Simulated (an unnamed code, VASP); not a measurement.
# SnO in two plane-wave programs

Aim: how closely do two programs agree when they are given the same cell, functional and k mesh? Of the first pair: The structure shown is the start of the unnamed-code relaxation below; VASP solves that cell, so the two are compared at the walk's first step.

Calculated with the unnamed code; plane waves, with VASP 6.6.1 beside it; PBE with D3(BJ).

## 1. The structure

The cell holds 4 atoms: 2 Sn and 2 O. Cell: a = 3.799 Å, b = 3.799 Å, c = 17.294 Å, α = 90.0°, β = 90.0°, γ = 90.0°. It derives from SnO (Romarchite). As first built, before any earlier steps moved the atoms or strained the cell (in the runner's words): kind sheets cut from a layered crystal; sheets 1. Vacuum lies along c.

## 2. The unnamed code: relaxation, PBE with D3(BJ)

The unnamed code runs on its default PAW (the set named soft_2) files.

The two programs are compared at the cell with which this relaxation starts, whose forces are those of its first step.

input.yaml

```yaml
crystal:
  lattice:
    - [3.7986, 0.0, 0.0]
    - [0.0, 3.7986, 0.0]
    - [0.0, 0.0, 17.29357104]
  atoms:
    - { symbol: Sn, position: [0.5, 0.0, 0.566312823] }
    - { symbol: O, position: [0.5, 0.5, 0.5] }
    - { symbol: O, position: [0.0, 0.0, 0.5] }
    - { symbol: Sn, position: [0.0, 0.5, 0.433687177] }
kpoints:
  mp_grid: { grid: [6, 6, 1] }
scf:
  occupations: { method: fermi_dirac, width: 0.02 }
  n_extra_bands: 8
hamiltonian:
  xc: pbe
  pseudopotentials: { kind: paw }
  dispersion: d3bj
output:
  forces: true
  write_potential: true
  volumetric_format: []
relax:
  f_tol: 0.03
  max_steps: 45
  cell: { fix: [c, alpha, beta] }
```

Run with:

```sh
$ dft run input.yaml --threads 2 --pin off --max-ram 4096MiB --backend cpu --events-out ev --progress --plain --runs-dir out
```

Numbers of over 12 decimals in the logs are rounded to 6 here.

The program printed:

```text
scf.n_extra_bands = 8 over 20 filled bands (N_el = 40.0): the run solves 28 bands
Engine: dft, aarch64-unknown-linux-gnu
Pseudopotentials: kind: paw
Pseudopotential: Sn, paw, valence charge 14, recommended cutoff 420 eV (normal), Sn.paw
Pseudopotential: O, paw, valence charge 6, recommended cutoff 420 eV (normal), O.paw
Functional definition: PBE
  parameter kappa = 0.804
  parameter beta = 0.066725
  exchange = pbe_x(kappa = kappa, mu = beta*pi^2/3)
  correlation = pbe_c(beta = beta)
Crystal: 4 atoms, lattice volume = 249.535 Å³
Basis set: ecut = 420 eV, 4881 PW (Γ), exchange–correlation on 54×54×240 points (8 copies of the dense FFT grid, shifted against one another)
Bands: 28, of which v1, the nominal top of the filled ones, is band 20 counted from 1 (19 counted from 0)
Symmetry: 16 space group operations
Space group: P4/nmm (ITA 129), of the structure as read, at distance tolerance 6.3e-5 Å
k-points: 10 of 36
Non-local potential: Sn, projectors of the file, l = 0: 2, l = 1: 2, l = 2: 2, l = 3: 2
Non-local potential: O, projectors of the file, l = 0: 2, l = 1: 2, l = 2: 1
PAW form: soft (Blöchl's): semilocal exchange-correlation on the pseudo side does not see the compensation charge
PAW one-centre angular grid: Sn, 590 points (default); XC on 64 Gauss nodes
PAW one-centre angular grid: O, 110 points (default); XC on 64 Gauss nodes
Initial density: superposition of atomic densities (neutral atoms: chi_scale 0, normalization atom), corrected by the library's trained network
Initial wavefunctions: pseudopotential atomic-orbital guess
Functional: x = pbe(κ = 0.804, μ = 0.219515), c = pbe(β = 0.066725)
SCF iter   1: F=—  HF=-13183.774944 eV  |F-HF|=—  |Δ(HF+E_count)|=         —  Δρ=1.86e-3  dr2=1.85e-2  ethr=1.77e-3  ⟨swp⟩=7.3  Hψ=1412  notcnv=0
preconditioner: auto → Resta (q_TF=auto, 2.011 Å⁻¹)  ε∞=1.6  [insulator: Δε(μ)=3.083 eV  Ē_g=18.802 eV  σ=0.020 eV  W_gap=1.00  n_scr=38 (ndim 8)  ℏωp=14.9 eV  f_vac=0.655  D(μ)=0.00/eV (n_scr^D=0)  ε∞_Penn≈1.6  vacuum switching on, ρ_ref=2.6e-2 e/Å³]
SCF iter   2: F=—  HF=-13183.776244 eV  |F-HF|=—  |Δ(HF+E_count)|=   1.30e-3  Δρ=1.85e-3  dr2=9.32e-3  ethr=4.62e-5  ⟨swp⟩=3.1  Hψ=661  notcnv=0  defer=25
SCF iter   3: F=—  HF=-13183.775158 eV  |F-HF|=—  |Δ(HF+E_count)|=   1.09e-3  Δρ=4.34e-4  dr2=6.77e-4  ethr=2.33e-5  ⟨swp⟩=2.1  Hψ=381  notcnv=0  defer=25
SCF iter   4: F=—  HF=-13183.776884 eV  |F-HF|=—  |Δ(HF+E_count)|=   1.73e-3  Δρ=1.42e-4  dr2=7.51e-5  ethr=1.69e-6  ⟨swp⟩=3.5  Hψ=505  notcnv=0  defer=25
SCF iter   5: F=—  HF=-13183.776856 eV  |F-HF|=—  |Δ(HF+E_count)|=   2.87e-5  Δρ=3.65e-5  dr2=2.89e-6  ethr=1.88e-7  ⟨swp⟩=3.1  Hψ=487  notcnv=0  defer=25
SCF iter   6: F=—  HF=-13183.776859 eV  |F-HF|=—  |Δ(HF+E_count)|=   3.71e-6  Δρ=9.89e-6  dr2=2.91e-7  ethr=7.22e-9  ⟨swp⟩=2.3  Hψ=407  notcnv=0  defer=25
SCF iter   7: F=-13183.776860 eV  HF=-13183.776860 eV  |F-HF|=3.40e-8  |Δ(HF+E_count)|=   4.57e-7  Δρ=1.03e-6  dr2=2.95e-9  ethr=2.50e-10  ⟨swp⟩=10.1  Hψ=1809  notcnv=0
SCF 1 converged in 7 iterations: F = -13183.776860 eV  dr2 = 2.95e-9
  greatest PAW one-centre occupation: 0.994 electrons in one spin orbital (limit 2), on the Sn atom at site 3 (counted from 0), in its partial waves of l = 2
relax step   1: F+E_penalty+E_count = -13183.77685980 eV  Δ(F+E_penalty+E_count) = +0.000e0 eV  max|allowed force component| = 7.955e-1 eV/Å  Δτ_max = 0.0000 Å  P = +0.998 GPa  Ω = 249.535 Å³  fix = [c, alpha, beta]  reactions: c +1.169 GPa  (7 SCF iters, dr2 threshold 1.00e-7 eV, accepted)
[...]
relax step   5: F+E_penalty+E_count = -13183.81018464 eV  Δ(F+E_penalty+E_count) = +3.222e-4 eV  max|allowed force component| = 1.694e-4 eV/Å  Δτ_max = 0.0005 Å  P = -0.000 GPa  Ω = 252.198 Å³  energy of the carried Pulay correction = -2.225e-3 eV  fix = [c, alpha, beta]  reactions: c -0.007 GPa  (5 SCF iters, dr2 threshold 8.39e-9 eV, accepted)
[...]
relax step   6: F+E_penalty+E_count = -13183.81272616 eV  Δ(F+E_penalty+E_count) = -2.542e-3 eV  max|allowed force component| = 6.957e-4 eV/Å  Δτ_max = 0.0000 Å  P = +0.010 GPa  Ω = 252.198 Å³  fix = [c, alpha, beta]  reactions: c -0.006 GPa  stress off target by 1.75e-2 GPa on what of the cell is left free  SCF on the basis re-selected at this cell (its energy is not comparable with the rows above)  (6 SCF iters)
basis re-selected at this cell: Δ(F+E_penalty+E_count) = -2.542e-3 eV, ΔP = +0.010 GPa vs the last step (what re-selecting the basis moved, of the pressure what is left beyond the Pulay correction that the steps carried, after the strain that the cell walked since its last selection, with what the two solves' SCF thresholds leave and, on support functions, any second-order correction that the steps lacked; it is no m [...]
WARN: The output density's exchange-correlation potential varies sharply where the density is thin. Do not read a vacuum level from v_tot or v_xc, or from such a field of the output density. On a cell that repeats whose density bears no net charge and no dipole along the vacuum's axis use v_es (v_loc + v_h of the components); under efield.dipole_correction with no amplitude use v_es + v_field, which holds any externa [...]
SCF converged after 6 iterations
Free energy (F): -13183.812726 eV
Harris-Foulkes:  -13183.812726 eV  (|F-HF|=1.49e-9)
Internal energy: -13183.812726 eV  (E = F + TS)
E sigma→0 (E₀):  -13183.812726 eV
Fermi energy:    0.103160 eV
--- Per-component energies (eV) ---
  E_band       = -583.532306
  E_kinetic    = 722.315168
  E_local      = -20030.378503  (includes V_loc(G=0)·N_el)
  E_nonlocal   = 31.724861
  E_hartree    = 9926.077013
  E_xc         = -912.403814
  E_vxc        = -379.592530  (∫ρ·V_xc dr)
  E_paw        = -8587.554169  (= ΣΔE_a)
  E_vpaw       = -779.760018  (= ΣTr[D̂ρ^β])
  E_aug_tail   = 0.004807  (compensation charges beyond the density's cutoff)
  E_ewald      = 5666.952293
  E_disp       = -0.550381  (pairwise vdW)
  E_smearing   = -0.000000  (= −TS)
  E_closure    = -0.000000  (closes the sum)
  Σ components = -13183.812726   (vs F -13183.812726, Δ=0.00e0)
--- Forces (eV/Å), atoms counted from 1 ---
  atom   1  Sn     0.00000000     0.00000000    -0.00069574
  atom   2  O      0.00000000     0.00000000     0.00000000
  atom   3  O      0.00000000     0.00000000    -0.00000000
  atom   4  Sn     0.00000000     0.00000000     0.00069574
  max |Σ_I F_I| component: 5.55e-17 eV/Å
--- Stress (GPa, compression-positive) ---
        0.017513       0.000000       0.000000
        0.000000       0.017513       0.000000
        0.000000       0.000000      -0.005624
  P = ⅓ Tr σ = 0.0098 GPa (0.098 kbar)
--- Band table (eV; the first three rows and the last of 10) ---
  k-point 0: bands = [... 16 lower, -3.5099, -3.0980, -3.0980, -1.5021, 1.6764, 1.7683, 3.7865, 3.9571, ... 4 higher]
  k-point 1: bands = [... 16 lower, -3.7853, -3.3370, -3.0449, -1.4704, 2.2763, 2.2794, 3.1826, 4.1388, ... 4 higher]
  k-point 2: bands = [... 16 lower, -4.3307, -3.9533, -2.6937, -1.5164, 2.0979, 2.3991, 3.4831, 3.8789, ... 4 higher]
  k-point 9: bands = [... 16 lower, -2.4532, -2.4532, -2.1247, -2.1247, 1.6730, 1.6730, 3.7817, 3.7817, ... 4 higher]
--- Relaxed structure (5 steps of the walk, 5 accepted, 1 SCFs on fresh bases) ---
  F+E_penalty+E_count = -13183.81272616 eV   max|allowed force component| = 6.957e-4 eV/Å   (the final SCF, on the basis selected at the relaxed cell)
  cell:  # Å, volume = 252.1983 Å³
    - [3.818816, 0, 0.0]
    - [0, 3.818816, 0.0]
    - [0.0, 0.0, 17.29357104]
  atoms:
    - { symbol: Sn, position: [0.5, 0, 0.568387] }
    - { symbol: O, position: [0.5, 0.5, 0.5] }
    - { symbol: O, position: [0, 0, 0.5] }
    - { symbol: Sn, position: [0, 0.5, 0.431613] }
```

Run time: 12 s. Hardware: 2 threads of Arm Neoverse V1, shared host; peak memory 0.49 GiB.

Reading the cycles: dr2 is the Hartree energy of the density residual (eV), the measure of convergence; HF is the Harris–Foulkes estimate of the energy, which meets the free energy F at convergence.

## 3. VASP: single point, PBE with D3(BJ), start cell, pair 1

The same cell, functional, mesh and smearing now go to VASP, with its own data sets.

Lines of VASP's logs that name or quote its potential files are left out.

INCAR

```
SYSTEM = SnO
PREC = Accurate
ENCUT = 520
EDIFF = 1E-06
NELM = 120
ISMEAR = -1
SIGMA = 0.02
LREAL = .FALSE.
ALGO = Normal
GGA = PE
IVDW = 12
NBANDS = 26
LORBIT = 11
LWAVE = .FALSE.
LCHARG = .FALSE.
ISIF = 2
LASPH = .TRUE.
GGA_COMPAT = .FALSE.
EFERMI = MIDGAP
```

POSCAR

```
SnO
1.0
    3.7986000000      0.0000000000      0.0000000000
    0.0000000000      3.7986000000      0.0000000000
    0.0000000000      0.0000000000     17.2935710000
Sn O
2 2
Direct
    0.5000000000      0.0000000000      0.5663128223
    0.0000000000      0.5000000000      0.4336871777
    0.5000000000      0.5000000000      0.5000000289
    0.0000000000      0.0000000000      0.5000000289
```

KPOINTS

```
Automatic mesh
0
Gamma
6 6 1
0 0 0
```

Potentials, in the order of the species: Sn_d and O (PBE family, release 64).

Run with:

```sh
$ mpirun -np 1 vasp_std
```

The program printed:

```text
[banner, memory and clock lines left out]
running    1 mpi-ranks, on    1 nodes
 distrk:  each k-point on    1 cores,    1 groups
 distr:  one band on    1 cores,    1 groups

 POSCAR found type information on POSCAR SnO
 POSCAR found :  2 types and       4 ions
 LDA part: xc-table for (Slater+PW92), standard interpolation
 POSCAR, INCAR and KPOINTS ok, starting setup
 FFT: planning ... GRIDC
 FFT: planning ... GRID_SOFT
 FFT: planning ... GRID
 WAVECAR not read
 entering main loop
       N       E                     dE             d eps       ncg     rms          rms(c)
DAV:   1     0.379291713430E+03    0.37929E+03   -0.19304E+04   560   0.148E+03
DAV:   2     0.370573448685E+02   -0.34223E+03   -0.33464E+03   626   0.358E+02
DAV:   3    -0.234211793493E+02   -0.60479E+02   -0.60016E+02   652   0.169E+02
DAV:   4    -0.265087552954E+02   -0.30876E+01   -0.30766E+01   648   0.423E+01
DAV:   5    -0.265806738683E+02   -0.71919E-01   -0.71856E-01   660   0.662E+00    0.120E+01
DAV:   6    -0.224894344070E+02    0.40912E+01   -0.20817E+01   858   0.479E+01    0.478E+00
DAV:   7    -0.225693871738E+02   -0.79953E-01   -0.24239E+00   544   0.883E+00    0.284E+00
DAV:   8    -0.225418310636E+02    0.27556E-01   -0.51380E-01   838   0.578E+00    0.101E+00
DAV:   9    -0.225221510431E+02    0.19680E-01   -0.14013E-01   850   0.363E+00    0.304E-01
DAV:  10    -0.225263077941E+02   -0.41568E-02   -0.18441E-02   712   0.123E+00    0.264E-01
DAV:  11    -0.225247726389E+02    0.15352E-02   -0.95991E-03   778   0.970E-01    0.378E-02
DAV:  12    -0.225250315484E+02   -0.25891E-03   -0.14566E-03   634   0.218E-01    0.683E-02
DAV:  13    -0.225249535058E+02    0.78043E-04   -0.33830E-04   726   0.184E-01    0.164E-02
DAV:  14    -0.225249780484E+02   -0.24543E-04   -0.47115E-05   740   0.479E-02    0.147E-02
DAV:  15    -0.225250371112E+02   -0.59063E-04   -0.30297E-05   606   0.399E-02    0.887E-03
DAV:  16    -0.225251024967E+02   -0.65386E-04   -0.15513E-05   558   0.256E-02    0.432E-03
DAV:  17    -0.225251344589E+02   -0.31962E-04   -0.23726E-06   494   0.241E-02    0.235E-03
DAV:  18    -0.225251812518E+02   -0.46793E-04   -0.24818E-06   434   0.176E-02    0.300E-03
DAV:  19    -0.225251859501E+02   -0.46983E-05   -0.45643E-07   480   0.414E-03    0.209E-03
DAV:  20    -0.225251921777E+02   -0.62276E-05   -0.65385E-07   416   0.101E-02    0.435E-04
DAV:  21    -0.225251929621E+02   -0.78439E-06   -0.10426E-07   440   0.228E-03
   1 F= -.23084506E+02 E0= -.23084506E+02  d E =0.000000E+00
```

[end of part 1 of 2]

[Lines on the potential files, build, host, timing and source positions are cut from VASP's logs without a mark.]

[Logs are printed without paths, hosts, clocks, repeated set-up lines and the standing remarks that a program may print on its own settings, such as how far it seeks lower states.]

[Hosts, paths, dates, database ids (printed as entryN), source tags and the programs' standing remarks are cut or masked in the printed files.]

[VASP runs that did not converge can be left out without a line of their own.]
